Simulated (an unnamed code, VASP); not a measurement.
**CdO (Monteponite) in two plane-wave programs**

One calculation is typed for both programs; each brings its own data sets and cutoff. How far apart do they land? The cell is taken from a series of VASP runs on this material, whose earlier steps may have relaxed, scaled or displaced it; both programs get it as it stands.

Calculated with the unnamed code; plane waves, with VASP 6.6.1 beside it; zone-centre phonons at PBEsol.

## Step 1: Set-up

The structure is cubic, space group Fm-3m (No. 225). Conventional cell: a = 4.707 Å, b = 4.707 Å, c = 4.707 Å, α = 90.00°, β = 90.00°, γ = 90.00°. Nearest to Cd lie 6 O at 2.35 Å. Nearest to O lie 6 Cd at 2.35 Å. Farther neighbours and most contacts between anions are not listed.

## Step 2: unnamed code: zone-centre phonons, PBEsol

The unnamed code runs on its default PAW (the set named soft_2) files.

Second derivatives magnify differences that forces hide, and they need a tight electronic threshold.

Input file input.yaml:

```yaml
crystal:
  lattice:
    - [0.0, 2.3535824976, 2.3535824976]
    - [2.3535824976, 0.0, 2.3535824976]
    - [2.3535824976, 2.3535824976, 0.0]
  atoms:
    - { symbol: Cd, position: [0.0, 0.0, 0.0] }
    - { symbol: O, position: [0.5, 0.5, 0.5] }
hamiltonian:
  xc: pbesol
  pseudopotentials: { kind: paw }
kpoints:
  mp_grid: { grid: [14, 14, 14] }
scf:
  occupations: { method: methfessel_paxton, width: 0.2 }
phonons:
  method: dfpt
  qpoints: [[0, 0, 0]]
```

Launch:

```console
$ dft run input.yaml --threads 4 --pin off --max-ram 9216MiB --backend cpu --events-out ev --progress --plain --runs-dir out
```

Numbers of over 12 decimals in the logs are rounded to 6 here.

Output:

```text
Engine: dft, aarch64-unknown-linux-gnu
Pseudopotentials: kind: paw
Pseudopotential: Cd, paw, valence charge 20, recommended cutoff 420 eV (normal), Cd.paw
Pseudopotential: O, paw, valence charge 6, recommended cutoff 420 eV (normal), O.paw
Functional definition: PBEsol
  exchange = pbesol_x
  correlation = pbesol_c
Crystal: 2 atoms, lattice volume = 26.075 Å³
Basis set: ecut = 420 eV, 531 PW (Γ), exchange–correlation on 48×48×48 points (8 copies of the dense FFT grid, shifted against one another)
Bands: 17, of which v1, the nominal top of the filled ones, is band 13 counted from 1 (12 counted from 0)
Symmetry: 48 space group operations
k-points: 244 of 2744 (irreducible under 8 space group operations, time reversal used)
Non-local potential: Cd, projectors of the file, l = 0: 3, l = 1: 2, l = 2: 2, l = 3: 1
Non-local potential: O, projectors of the file, l = 0: 2, l = 1: 2, l = 2: 1
PAW form: soft (Blöchl's): semilocal exchange-correlation on the pseudo side does not see the compensation charge
PAW frozen core: Cd, regenerated for the run's functional, and the local potential with it (the file was generated under x = pbe(κ = 0.804, μ = 0.219515), c = pbe(β = 0.066725))
PAW frozen core: O, regenerated for the run's functional, and the local potential with it (the file was generated under x = pbe(κ = 0.804, μ = 0.219515), c = pbe(β = 0.066725))
PAW one-centre angular grid: Cd, 590 points (default); XC on 64 Gauss nodes
PAW one-centre angular grid: O, 110 points (default); XC on 64 Gauss nodes
Initial density: superposition of atomic densities (neutral atoms: chi_scale 0, normalization atom), corrected by the library's trained network
Initial wavefunctions: pseudopotential atomic-orbital guess
Functional: x = pbesol(κ = 0.804, μ = 0.123457), c = pbesol(β = 0.046)
SCF iter   1: F=—  HF=-8744.496777 eV  |F-HF|=—  |Δ(HF+E_count)|=         —  Δρ=1.63e-2  dr2=5.94e-2  ethr=1.77e-3  ⟨swp⟩=4.1  Hψ=17350  notcnv=0
preconditioner: auto → none  [insulator: Δε(μ)=0.222 eV  Ē_g=15.203 eV  σ=0.200 eV  W_gap=0.57  n_scr=14 (ndim 8)  ℏωp=30.9 eV  f_vac=0.002  D(μ)=0.27/eV (n_scr^D=0)  ε∞_Penn≈5.1]
SCF iter   2: F=—  HF=-8744.483413 eV  |F-HF|=—  |Δ(HF+E_count)|=   1.34e-2  S|Δr|=    0.00e0  Δρ=5.36e-3  dr2=7.73e-3  ethr=2.28e-4  ⟨swp⟩=1.0  Hψ=6112  notcnv=0
SCF iter   3: F=—  HF=-8744.481709 eV  |F-HF|=—  |Δ(HF+E_count)|=   1.70e-3  S|Δr|=    0.00e0  Δρ=9.82e-4  dr2=1.54e-4  ethr=2.97e-5  ⟨swp⟩=2.0  Hψ=4861  notcnv=0
SCF iter   4: F=—  HF=-8744.481666 eV  |F-HF|=—  |Δ(HF+E_count)|=   4.30e-5  S|Δr|=    0.00e0  Δρ=2.95e-4  dr2=1.03e-5  ethr=5.91e-7  ⟨swp⟩=2.6  Hψ=7495  notcnv=0
SCF iter   5: F=—  HF=-8744.481657 eV  |F-HF|=—  |Δ(HF+E_count)|=   8.48e-6  S|Δr|=    0.00e0  Δρ=2.10e-5  dr2=7.22e-8  ethr=3.98e-8  ⟨swp⟩=1.7  Hψ=5231  notcnv=0
SCF iter   6: F=—  HF=-8744.481661 eV  |F-HF|=—  |Δ(HF+E_count)|=   3.69e-6  S|Δr|=    0.00e0  Δρ=2.21e-6  dr2=3.20e-10  ethr=2.78e-10  ⟨swp⟩=2.0  Hψ=6345  notcnv=0
SCF iter   7: F=-8744.481661 eV  HF=-8744.481661 eV  |F-HF|=1.82e-12  |Δ(HF+E_count)|=  4.37e-10  S|Δr|=    0.00e0  Δρ=8.79e-8  dr2=6.77e-13  ethr=1.00e-12  ⟨swp⟩=5.0  Hψ=16632  notcnv=0
SCF 1 converged in 7 iterations: F = -8744.481661 eV  dr2 = 6.77e-13
  greatest PAW one-centre occupation: 1.000 electrons in one spin orbital (limit 2), on the Cd atom at site 0 (counted from 0), in its partial waves of l = 0
DFPT response loops at Γ: preconditioner auto → Kerker (q_TF=auto, 2.727 Å⁻¹) (partly filled bands, converged f_vac=0.000); β = 1.00, the filter's whole step (`scf.mixing.beta` (0.50) is not read by the response loops under this deck's `scf.mixing.preconditioner`; to damp them name `kerker` or `kerker_dos`, under which they read `scf.mixing.beta`, and type it under 1.00, their step now; both keys bind the ground state too); Broyden in place of MSR1
SCF converged after 7 iterations
Stability not checked: this state was not tested for a lower state beside it, because cold or Methfessel-Paxton smearing, or corrected tetrahedra, fill the levels in a way that the test cannot read (fill_not_monotonic; see scf.lower_state_search)
Free energy (F): -8744.481661 eV
Harris-Foulkes:  -8744.481661 eV  (|F-HF|=1.82e-12)
Internal energy: -8744.484696 eV  (E = F + TS)
E sigma→0 (E₀):  -8744.482420 eV
Entropy (-TS):   0.003035 eV (1.517 meV/atom)
Fermi energy:    12.484349 eV
--- Per-component energies (eV) ---
  E_band       = -357.071790
  E_kinetic    = 678.539851
  E_local      = -3044.061318  (includes V_loc(G=0)·N_el)
  E_nonlocal   = 87.203782
  E_hartree    = 1406.522187
  E_xc         = -247.694509
  E_vxc        = -313.751830  (∫ρ·V_xc dr)
  E_paw        = -4167.782160  (= ΣΔE_a)
  E_vpaw       = -578.048990  (= ΣTr[D̂ρ^β])
  E_aug_tail   = 0.002376  (compensation charges beyond the density's cutoff)
  E_ewald      = -3457.592152
  E_core_change = 0.377248  (= ΣΔE_core)
  E_smearing   = 0.003035  (= −TS)
  E_closure    = 0.000000  (closes the sum)
  Σ components = -8744.481661   (vs F -8744.481661, Δ=0.00e0)
--- Band table (eV; the first three rows and the last of 244) ---
  k-point 0: bands = [... 9 lower, 6.0873, 11.0616, 11.0616, 11.0616, 11.9101, 26.7320, 29.2859, 29.2859]
  k-point 1: bands = [... 9 lower, 6.0480, 10.4734, 11.1358, 11.1358, 12.5724, 26.2052, 28.6401, 28.8060]
  k-point 2: bands = [... 9 lower, 5.9935, 9.7287, 11.3382, 11.3382, 13.5470, 24.8131, 27.7907, 27.7907]
  k-point 243: bands = [... 9 lower, 6.6860, 9.2036, 9.6110, 10.5270, 18.1859, 21.0469, 21.4131, 23.1913]
--- Phonons (Γ-DFPT): 2 representative perturbations + reference, on 244 of 2744 k-points (Σ response iterations 8) ---
  k mesh reduced under 8 symmetry operations, with k and −k counted as one. Each operation leaves every solved perturbation unchanged. A smaller set is not used because it would not reduce the number of displacements times k-points to solve
  ASR residual: 1.971e-5 → 0.000e0 eV/Å²; symmetrization residual: 9.714e-7 eV/Å²
  ASR residual per site (eV/Å²): 1.49e-5 1.97e-5
  Γ frequencies (cm⁻¹): 0.00 0.00 0.00 243.88 243.88 243.88
  non-analytic LO–TO correction: not included (Born effective charges unavailable; polar crystals: no LO–TO splitting at Γ)
--- Phonons (arbitrary-q DFPT): 1 explicit q-point ---
  q = [0, 0, 0] (of the zone-centre solve; hermiticity 6.34e-7, symmetrization 1.39e-12): -0.00 0.00 0.00 243.88 243.88 243.88
  sum rule: each row above includes the acoustic sum rule's correction from the zone centre's row sums; it moved no ω² by more than (0.58 cm⁻¹)²
```

Run time: 6.7 s. Hardware: 4 threads of Arm Neoverse V2, shared host; peak memory 0.55 GiB; 24 s of CPU time.

## Step 3: VASP: zone-centre phonons, PBEsol

The same cell, functional, mesh and smearing now go to VASP, with its own data sets and cutoff.

Lines of VASP's logs that name or quote its potential files are left out.

Input file INCAR:

```
SYSTEM = CdO
PREC = Accurate
ENCUT = 520
EDIFF = 1E-08
NELM = 100
ISMEAR = 1
SIGMA = 0.2
LREAL = .FALSE.
ALGO = Normal
GGA = PS
NBANDS = 15
LORBIT = 11
LWAVE = .FALSE.
LCHARG = .FALSE.
KPAR = 2
IBRION = 8
ISIF = 2
```

Input file POSCAR:

```
CdO
1.0
    0.0000000000      2.3535824976      2.3535824976
    2.3535824976      0.0000000000      2.3535824976
    2.3535824976      2.3535824976      0.0000000000
Cd O
1 1
Direct
    0.0000000000      0.0000000000      0.0000000000
    0.5000000000      0.5000000000      0.5000000000
```

Input file KPOINTS:

```
Automatic mesh
0
Gamma
14 14 14
0 0 0
```

PAW data sets: Cd and O (PBE family, release 64).

Launch:

```console
$ mpirun -np 2 vasp_std
```

Output:

```text
[banner, memory and clock lines left out]
running    2 mpi-ranks, on    1 nodes
 distrk:  each k-point on    1 cores,    2 groups
 distr:  one band on    1 cores,    1 groups

 POSCAR found type information on POSCAR CdO
 POSCAR found :  2 types and       2 ions
|                                                                             |
|               ----> ADVICE to this user running VASP <----                  |
|                                                                             |
|     You enforced a specific xc type in the INCAR file but a different       |
|     [... a line on the potential file left out ...]
|     I HOPE YOU KNOW WHAT YOU ARE DOING!                                     |
|                                                                             |

 LDA part: xc-table for (Slater+PW92), standard interpolation
 POSCAR, INCAR and KPOINTS ok, starting setup
 FFT: planning ... GRIDC
 FFT: planning ... GRID_SOFT
 FFT: planning ... GRID
 WAVECAR not read
 entering main loop
       N       E                     dE             d eps       ncg     rms          rms(c)
DAV:   1     0.114428393656E+03    0.11443E+03   -0.10535E+04  3240   0.123E+03
DAV:   2    -0.657467313449E+01   -0.12100E+03   -0.11166E+03  3554   0.299E+02
DAV:   3    -0.100652844633E+02   -0.34906E+01   -0.34853E+01  3701   0.564E+01
DAV:   4    -0.100735031712E+02   -0.82187E-02   -0.82186E-02  3813   0.271E+00
DAV:   5    -0.100735256828E+02   -0.22512E-04   -0.22512E-04  3883   0.127E-01    0.988E+00
DAV:   6    -0.857542335390E+01    0.14981E+01   -0.44339E+00  4264   0.381E+01    0.895E+00
DAV:   7    -0.852741233727E+01    0.48011E-01   -0.59503E-01  3232   0.778E+00    0.469E+00
DAV:   8    -0.850628461391E+01    0.21128E-01   -0.10844E-01  3211   0.297E+00    0.633E-01
DAV:   9    -0.850256926663E+01    0.37153E-02   -0.76622E-03  3561   0.906E-01    0.131E-01
DAV:  10    -0.850254004163E+01    0.29225E-04   -0.10584E-03  3337   0.323E-01    0.519E-02
DAV:  11    -0.850256393757E+01   -0.23896E-04   -0.45038E-05  3862   0.682E-02    0.124E-02
DAV:  12    -0.850256154660E+01    0.23910E-05   -0.63881E-06  3639   0.328E-02    0.347E-03
DAV:  13    -0.850256145411E+01    0.92490E-07   -0.32979E-07  3596   0.654E-03    0.120E-03
DAV:  14    -0.850256139256E+01    0.61555E-07   -0.71627E-08  3715   0.257E-03    0.477E-04
DAV:  15    -0.850256139132E+01    0.12374E-08   -0.24901E-09  1896   0.498E-04
   1 F= -.85025614E+01 E0= -.85035782E+01  d E =0.305033E-02
 Linear response reoptimize wavefunctions to high precision
DAV:   1    -0.850256139217E+01   -0.85151E-09   -0.25442E-10  2064   0.162E-04
DAV:   2    -0.850256139220E+01   -0.24556E-10   -0.13247E-11  1826   0.329E-05
 Linear response DOF=           2
 Linear response progress:
  Degree of freedom:   1/  2
       N       E                     dE             d eps       ncg     rms          rms(c)
RMM:   1    -0.428351163493E+00   -0.42835E+00   -0.20420E-01 11163   0.349E+00
RMM:   2    -0.427103694819E+00    0.12475E-02   -0.32909E-03 11101   0.433E-01    0.937E-02
RMM:   3    -0.426467839317E+00    0.63586E-03   -0.10476E-04 12281   0.747E-02    0.478E-02
RMM:   4    -0.425852688342E+00    0.61515E-03   -0.59943E-05 12064   0.576E-02    0.105E-02
RMM:   5    -0.425722937732E+00    0.12975E-03   -0.86522E-07 11182   0.899E-03    0.250E-03
RMM:   6    -0.425728211427E+00   -0.52737E-05   -0.12174E-07 12054   0.255E-03    0.509E-04
RMM:   7    -0.425731443600E+00   -0.32322E-05   -0.21245E-09 12432   0.563E-04    0.133E-04
RMM:   8    -0.425731307514E+00    0.13609E-06   -0.14254E-09 12568   0.986E-05    0.668E-05
RMM:   9    -0.425731111377E+00    0.19614E-06   -0.53220E-10 12698   0.527E-05    0.248E-05
RMM:  10    -0.425730940006E+00    0.17137E-06   -0.51010E-10 12547   0.363E-05    0.804E-06
RMM:  11    -0.425730963495E+00   -0.23488E-07   -0.33868E-10 12318   0.222E-05    0.332E-07
RMM:  12    -0.425730964342E+00   -0.84782E-09    0.33565E-10  8053   0.143E-05    0.161E-07
 first order change of Fermi-energy  -0.48556E-03
 force on displaced ion       1 direction 1 :  -3.475   0.000   0.000
 Linear response progress:
  Degree of freedom:   2/  2
       N       E                     dE             d eps       ncg     rms          rms(c)
RMM:   1    -0.357804304539E+00   -0.35780E+00    0.34489E-01 14286   0.356E+00
RMM:   2    -0.356399444744E+00    0.14049E-02   -0.20029E-03 11030   0.401E-01    0.911E-02
RMM:   3    -0.357208522887E+00   -0.80908E-03   -0.15298E-04 11003   0.866E-02    0.515E-02
RMM:   4    -0.358285919476E+00   -0.10774E-02   -0.15137E-04 11008   0.861E-02    0.129E-02
RMM:   5    -0.358265164618E+00    0.20755E-04   -0.33051E-06 11912   0.163E-02    0.213E-03
RMM:   6    -0.358260131315E+00    0.50333E-05   -0.40419E-08 12179   0.140E-03    0.136E-03
RMM:   7    -0.358256116401E+00    0.40149E-05   -0.10947E-08 11967   0.725E-04    0.125E-04
RMM:   8    -0.358255923356E+00    0.19305E-06   -0.45030E-09 12240   0.128E-04    0.506E-05
RMM:   9    -0.358255369749E+00    0.55361E-06   -0.36177E-09 12259   0.804E-05    0.153E-05
RMM:  10    -0.358255218852E+00    0.15090E-06   -0.36344E-09 11914   0.355E-05    0.637E-06
RMM:  11    -0.358255229045E+00   -0.10193E-07   -0.39456E-09 10321   0.190E-05    0.579E-07
RMM:  12    -0.358255229353E+00   -0.30846E-09   -0.41841E-09  5769   0.151E-05    0.216E-07
 first order change of Fermi-energy   0.19711E-02
 force on displaced ion       2 direction 1 :  -3.476   0.000   0.000
 Linear response finished
```

From OUTCAR (step 3):

```text
ion  position               nearest neighbor table
   1  0.000  0.000  0.000-   2 2.35   2 2.35   2 2.35   2 2.35   2 2.35   2 2.35
   2  0.500  0.500  0.500-   1 2.35   1 2.35   1 2.35   1 2.35   1 2.35   1 2.35

  LATTYP: Found a face centered cubic cell.
 ALAT       =     4.7071649952

 Subroutine GETGRP returns: Found 48 space group operations
 (whereof 48 operations were pure point group operations)

The static configuration has the point symmetry O_h .

 Found    104 irreducible k-points:

   k-points           NKPTS =    104   k-points in BZ     NKDIM =    104   number of bands    NBANDS=     15

   dimension x,y,z NGX =    28 NGY =   28 NGZ =   28
   dimension x,y,z NGXF=    56 NGYF=   56 NGZF=   56

   ENCUT  =  520.0 eV  38.22 Ry    6.18 a.u.   6.19  6.19  6.19*2*pi/ulx,y,z

   NELECT =      18.0000    total number of electrons

 k-points in reciprocal lattice and weights: Automatic mesh
   0.00000000  0.00000000  0.00000000       0.000
   0.07142857  0.00000000  0.00000000       0.003
   0.14285714  0.00000000  0.00000000       0.003
   0.21428571  0.00000000  0.00000000       0.003
   0.28571429  0.00000000  0.00000000       0.003
   0.35714286  0.00000000  0.00000000       0.003
   0.42857143  0.00000000  0.00000000       0.003
   0.50000000  0.00000000  0.00000000       0.001
   0.07142857  0.07142857  0.00000000       0.002
[...]
-0.28571429  0.42857143  0.21428571       0.009
  -0.28571429  0.50000000  0.21428571       0.004

 average (electrostatic) potential at core
       1 -37.6261       2 -72.0644

  Total       -0.0049100     -0.0049100     -0.0049100      0.0000000      0.0000000     -0.0000000
  in kB       -0.3016987     -0.3016987     -0.3016987      0.0000000      0.0000000     -0.0000000
  external PRESSURE =      -0.3016987 kB  Pullay stress =       0.0000000 kB

  energy-cutoff  :      520.00
  volume of cell :       26.07
      direct lattice vectors                 reciprocal lattice vectors
     0.000000000  2.353582498  2.353582498    -0.212442096  0.212442096  0.212442096
     2.353582498  0.000000000  2.353582498     0.212442096 -0.212442096  0.212442096
     2.353582498  2.353582498  0.000000000     0.212442096  0.212442096 -0.212442096

 POSITION                                       TOTAL-FORCE (eV/Angst)
 -----------------------------------------------------------------------------------
      0.00000      0.00000      0.00000         0.000000     -0.000000      0.000000
      2.35358      2.35358      2.35358        -0.000000      0.000000     -0.000000
 -----------------------------------------------------------------------------------
    total drift:                                0.000000      0.000000      0.000000

 Eigenvectors and eigenvalues of the dynamical matrix
 ----------------------------------------------------

   1 f  =    7.787795 THz    48.932162 2PiTHz  259.772895 cm-1    32.207720 meV
             X         Y         Z           dx          dy          dz
      0.000000  0.000000  0.000000     0.000000    0.352932    0.000000
      2.353582  2.353582  2.353582     0.000000   -0.935649    0.000000

   2 f  =    7.787795 THz    48.932162 2PiTHz  259.772895 cm-1    32.207720 meV
             X         Y         Z           dx          dy          dz
      0.000000  0.000000  0.000000    -0.352932    0.000000    0.000000
      2.353582  2.353582  2.353582     0.935649    0.000000    0.000000

   3 f  =    7.787795 THz    48.932162 2PiTHz  259.772895 cm-1    32.207720 meV
             X         Y         Z           dx          dy          dz
      0.000000  0.000000  0.000000     0.000000    0.000000   -0.352932
      2.353582  2.353582  2.353582     0.000000    0.000000    0.935649

   4 f/i=    0.000462 THz     0.002901 2PiTHz    0.015400 cm-1     0.001909 meV
             X         Y         Z           dx          dy          dz
      0.000000  0.000000  0.000000     0.935649    0.000000    0.000000
      2.353582  2.353582  2.353582     0.352932    0.000000    0.000000

   5 f/i=    0.000462 THz     0.002901 2PiTHz    0.015400 cm-1     0.001909 meV
             X         Y         Z           dx          dy          dz
      0.000000  0.000000  0.000000     0.000000    0.000000    0.935649
      2.353582  2.353582  2.353582     0.000000    0.000000    0.352932

   6 f/i=    0.000462 THz     0.002901 2PiTHz    0.015400 cm-1     0.001909 meV
             X         Y         Z           dx          dy          dz
      0.000000  0.000000  0.000000     0.000000   -0.935649    0.000000
      2.353582  2.353582  2.353582     0.000000   -0.352932    0.000000

 ELASTIC MODULI CONTR FROM IONIC RELAXATION (kBar)
 Direction    XX          YY          ZZ          XY          YZ          ZX
 --------------------------------------------------------------------------------
 XX           0.0000      0.0000      0.0000      0.0000      0.0000      0.0000
 YY           0.0000      0.0000      0.0000      0.0000      0.0000      0.0000
 ZZ           0.0000      0.0000      0.0000      0.0000      0.0000      0.0000
 XY           0.0000      0.0000      0.0000      0.0000      0.0000      0.0000
 YZ           0.0000      0.0000      0.0000      0.0000      0.0000      0.0000
 ZX           0.0000      0.0000      0.0000      0.0000      0.0000      0.0000
 --------------------------------------------------------------------------------
```

Energies printed during the response cycles are not total energies of the cell.

## Step 4: Differences

Known differences besides the potentials themselves: the data sets hold 26 valence electrons in the unnamed code (default PAW (the set named soft_2) files) and 18 in VASP; the cutoff is 420 eV in the unnamed code and 520 eV in VASP; the unnamed code makes its cores anew for this functional, VASP keeps those of its PBE data sets; VASP leaves aspherical gradient terms in its spheres out (LASPH is not set), the unnamed code keeps them. Total energies have different zeros and are not compared.

Both answers:

```csv
quantity,unnamed code,VASP,difference
optical mode 1 to 3 (cm⁻¹),243.9,259.8,-6.12 %
```

Modes are paired by rising frequency and degeneracy, not by their patterns, so a pair may still set unlike modes beside each other.

## Step 5: What the set-up changes

Further runs change the set-up of one program: the unnamed code's method, potentials or start, or VASP's data sets, cutoff or form of LDA. The table gives the unnamed code less VASP for each quantity, since a change that brings one quantity closer may part another.

```csv
run,optical mode 1 to 3 (%)
as above,-6.1
cores kept as stored,-6.1
The unnamed code's all-electron LAPW method,-5.6
The unnamed code's larger PAW set (cutoff 900 eV),-5.6
norm-conserving potentials (cutoff 1388 eV),-5.5
```

Wall times of the further runs, in the table's order: the unnamed code 6.7 s, the unnamed code 39 s, the unnamed code 17 s and the unnamed code 33 s, on 4 threads of Arm Neoverse V2, shared host.

## Step 6: Summary of results

```json
{
  "r.m.s. difference of the optical zone-centre modes, each program's sorted by frequency (zone-centre phonons, PBEsol)": "16 cm⁻¹",
  "difference in optical mode 1 to 3 (zone-centre phonons, PBEsol)": "-6.1 %"
}
```

In words: The r.m.s. difference of the optical zone-centre modes, each program's sorted by frequency is 16 cm⁻¹ (zone-centre phonons, PBEsol). Among the rows given in per cent, the largest difference of the zone-centre phonons, PBEsol pair is in optical mode 1 to 3, -6.1 %. For zone-centre phonons, PBEsol, no further run moves any of the tabulated differences by more than a quarter of its size. Such differences can come from data sets, numerical settings and the points named under the comparisons, not from the functional's error against experiment.

[Lines on the potential files, build, host, timing and source positions are cut from VASP's logs without a mark.]

[Logs are printed without paths, hosts, clocks, repeated set-up lines and the standing remarks that a program may print on its own settings, such as how far it seeks lower states.]

[Hosts, paths, dates, database ids (printed as entryN), source tags and the programs' standing remarks are cut or masked in the printed files.]
